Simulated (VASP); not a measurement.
# TaNbCN: response to an epitaxial strain

TaNbCN, R3m (no. 160), 12 atoms in the cell. LDA, relaxations at fixed in-plane lattice; PAW potentials Ta_pv, Nb_sv, N, C (LDA set).

## Input

INCAR.step1:
```
SYSTEM = TaNbCN
ALGO = Normal ; EDIFF = 1E-7
EDIFFG = -0.01 ; ENCUT = 550
GGA = CA ; IBRION = 2
ISIF = 3 ; ISMEAR = 1
KPAR = 8 ; LASPH = .TRUE.
LCHARG = .FALSE. ; LREAL = .FALSE.
LWAVE = .FALSE. ; NELM = 100
NSW = 40 ; POTIM = 0.5
PREC = Accurate ; SIGMA = 0.1
```

INCAR.step2, as INCAR.step1 but for:
```
+ LATTICE_CONSTRAINTS = .FALSE. .FALSE. .TRUE.
```

KPOINTS:
```
k-points
0
Gamma
  10 10 2
```

POSCAR.step1:
```
TaNbCN
1.0
    3.1649045300      0.0000000000      0.0000000000
   -1.5824522700      2.7408877300      0.0000000000
    0.0000000000      0.0000000000     15.5753321300
Ta Nb N C
3 3 3 3
Direct
    0.0000000000      0.0000000000      0.2559020000
    0.6666666700      0.3333333300      0.5892353300
    0.3333333300      0.6666666700      0.9225686700
    0.6666666700      0.3333333300      0.0757843300
    0.3333333300      0.6666666700      0.4091176700
    0.0000000000      0.0000000000      0.7424510000
    0.3333333300      0.6666666700      0.1705976700
    0.0000000000      0.0000000000      0.5039310000
    0.6666666700      0.3333333300      0.8372643300
    0.6666666700      0.3333333300      0.3310503300
    0.3333333300      0.6666666700      0.6643836700
    0.0000000000      0.0000000000      0.9977170000
```

POSCAR.step2:
```
TaNbCN
1.0
    3.1145200869      0.0000000001      0.0000000000
   -1.5572600483      2.6972535220      0.0000000000
    0.0000000000      0.0000000000     15.2238465849
Ta Nb N C
3 3 3 3
Direct
    0.0000000000      0.0000000000      0.2552028493
    0.6666666700      0.3333333300      0.5885361793
    0.3333333300      0.6666666700      0.9218695193
    0.6666666700      0.3333333300      0.0772677586
    0.3333333300      0.6666666700      0.4106010986
    0.0000000000      0.0000000000      0.7439344286
    0.3333333300      0.6666666700      0.1687069118
    0.0000000000      0.0000000000      0.5020402418
    0.6666666700      0.3333333300      0.8353735718
    0.6666666700      0.3333333300      0.3321568103
    0.3333333300      0.6666666700      0.6654901503
    0.0000000000      0.0000000000      0.9988234803
```

POSCAR.step3:
```
TaNbCN
1.0
    3.0522296852      0.0000000001      0.0000000000
   -1.5261148473      2.6433084515      0.0000000000
    0.0000000000      0.0000000000     15.2238465849
Ta Nb N C
3 3 3 3
Direct
    0.0000000000      0.0000000000      0.2552028493
    0.6666666700      0.3333333300      0.5885361793
    0.3333333300      0.6666666700      0.9218695193
    0.6666666700      0.3333333300      0.0772677586
    0.3333333300      0.6666666700      0.4106010986
    0.0000000000      0.0000000000      0.7439344286
    0.3333333300      0.6666666700      0.1687069118
    0.0000000000      0.0000000000      0.5020402418
    0.6666666700      0.3333333300      0.8353735718
    0.6666666700      0.3333333300      0.3321568103
    0.3333333300      0.6666666700      0.6654901503
    0.0000000000      0.0000000000      0.9988234803
```

POSCAR.step4:
```
TaNbCN
1.0
    3.0833748861      0.0000000001      0.0000000000
   -1.5416874478      2.6702809868      0.0000000000
    0.0000000000      0.0000000000     15.2238465849
Ta Nb N C
3 3 3 3
Direct
    0.0000000000      0.0000000000      0.2552028493
    0.6666666700      0.3333333300      0.5885361793
    0.3333333300      0.6666666700      0.9218695193
    0.6666666700      0.3333333300      0.0772677586
    0.3333333300      0.6666666700      0.4106010986
    0.0000000000      0.0000000000      0.7439344286
    0.3333333300      0.6666666700      0.1687069118
    0.0000000000      0.0000000000      0.5020402418
    0.6666666700      0.3333333300      0.8353735718
    0.6666666700      0.3333333300      0.3321568103
    0.3333333300      0.6666666700      0.6654901503
    0.0000000000      0.0000000000      0.9988234803
```

POSCAR.step5:
```
TaNbCN
1.0
    3.1456652878      0.0000000001      0.0000000000
   -1.5728326488      2.7242260572      0.0000000000
    0.0000000000      0.0000000000     15.2238465849
Ta Nb N C
3 3 3 3
Direct
    0.0000000000      0.0000000000      0.2552028493
    0.6666666700      0.3333333300      0.5885361793
    0.3333333300      0.6666666700      0.9218695193
    0.6666666700      0.3333333300      0.0772677586
    0.3333333300      0.6666666700      0.4106010986
    0.0000000000      0.0000000000      0.7439344286
    0.3333333300      0.6666666700      0.1687069118
    0.0000000000      0.0000000000      0.5020402418
    0.6666666700      0.3333333300      0.8353735718
    0.6666666700      0.3333333300      0.3321568103
    0.3333333300      0.6666666700      0.6654901503
    0.0000000000      0.0000000000      0.9988234803
```

POSCAR.step6:
```
TaNbCN
1.0
    3.1768104887      0.0000000001      0.0000000000
   -1.5884052493      2.7511985924      0.0000000000
    0.0000000000      0.0000000000     15.2238465849
Ta Nb N C
3 3 3 3
Direct
    0.0000000000      0.0000000000      0.2552028493
    0.6666666700      0.3333333300      0.5885361793
    0.3333333300      0.6666666700      0.9218695193
    0.6666666700      0.3333333300      0.0772677586
    0.3333333300      0.6666666700      0.4106010986
    0.0000000000      0.0000000000      0.7439344286
    0.3333333300      0.6666666700      0.1687069118
    0.0000000000      0.0000000000      0.5020402418
    0.6666666700      0.3333333300      0.8353735718
    0.6666666700      0.3333333300      0.3321568103
    0.3333333300      0.6666666700      0.6654901503
    0.0000000000      0.0000000000      0.9988234803
```

Commands (each step's output is kept before the next begins):
```
cat potpaw_LDA.64/Ta_pv/POTCAR potpaw_LDA.64/Nb_sv/POTCAR potpaw_LDA.64/N/POTCAR potpaw_LDA.64/C/POTCAR > POTCAR
cp INCAR.step1 INCAR
cp POSCAR.step1 POSCAR
mpirun -np 8 vasp_std > vasp.out
# POSCAR: the relaxed cell with a and b scaled by 1
cp INCAR.step2 INCAR
cp POSCAR.step2 POSCAR
mpirun -np 8 vasp_std > vasp.out
# POSCAR: the relaxed cell with a and b scaled by 0.98
cp POSCAR.step3 POSCAR
mpirun -np 8 vasp_std > vasp.out
# POSCAR: the relaxed cell with a and b scaled by 0.99
cp POSCAR.step4 POSCAR
mpirun -np 8 vasp_std > vasp.out
# POSCAR: the relaxed cell with a and b scaled by 1.01
cp POSCAR.step5 POSCAR
mpirun -np 8 vasp_std > vasp.out
# POSCAR: the relaxed cell with a and b scaled by 1.02
cp POSCAR.step6 POSCAR
mpirun -np 8 vasp_std > vasp.out
```

## Result

- d ln c / d ln a, c relaxed at each in-plane lattice: -0.85
- Biaxial modulus (GPa): 601

Cells held at set in-plane strains, c relaxed:

| In-plane strain (%) | c (Å) | In-plane stress (GPa, compression positive) | Energy (meV/atom) |
|---|---|---|---|
| -2.0 | 15.5007 | 12.36 | 16.6 |
| -1.0 | 15.3632 | 6.14 | 4.1 |
| 0.0 | 15.2312 | -0.06 | 0.0 |
| 1.0 | 15.0952 | -5.79 | 3.7 |
| 2.0 | 14.9838 | -11.73 | 15.2 |

Limits: a metal's c can move with the k mesh, which wasn't varied here.

VASP 6.6.1 took 1317 s on 8 cores (Intel Xeon Platinum 8259CL @ 2.50GHz (Skylake/Cascade Lake)), a shared host.
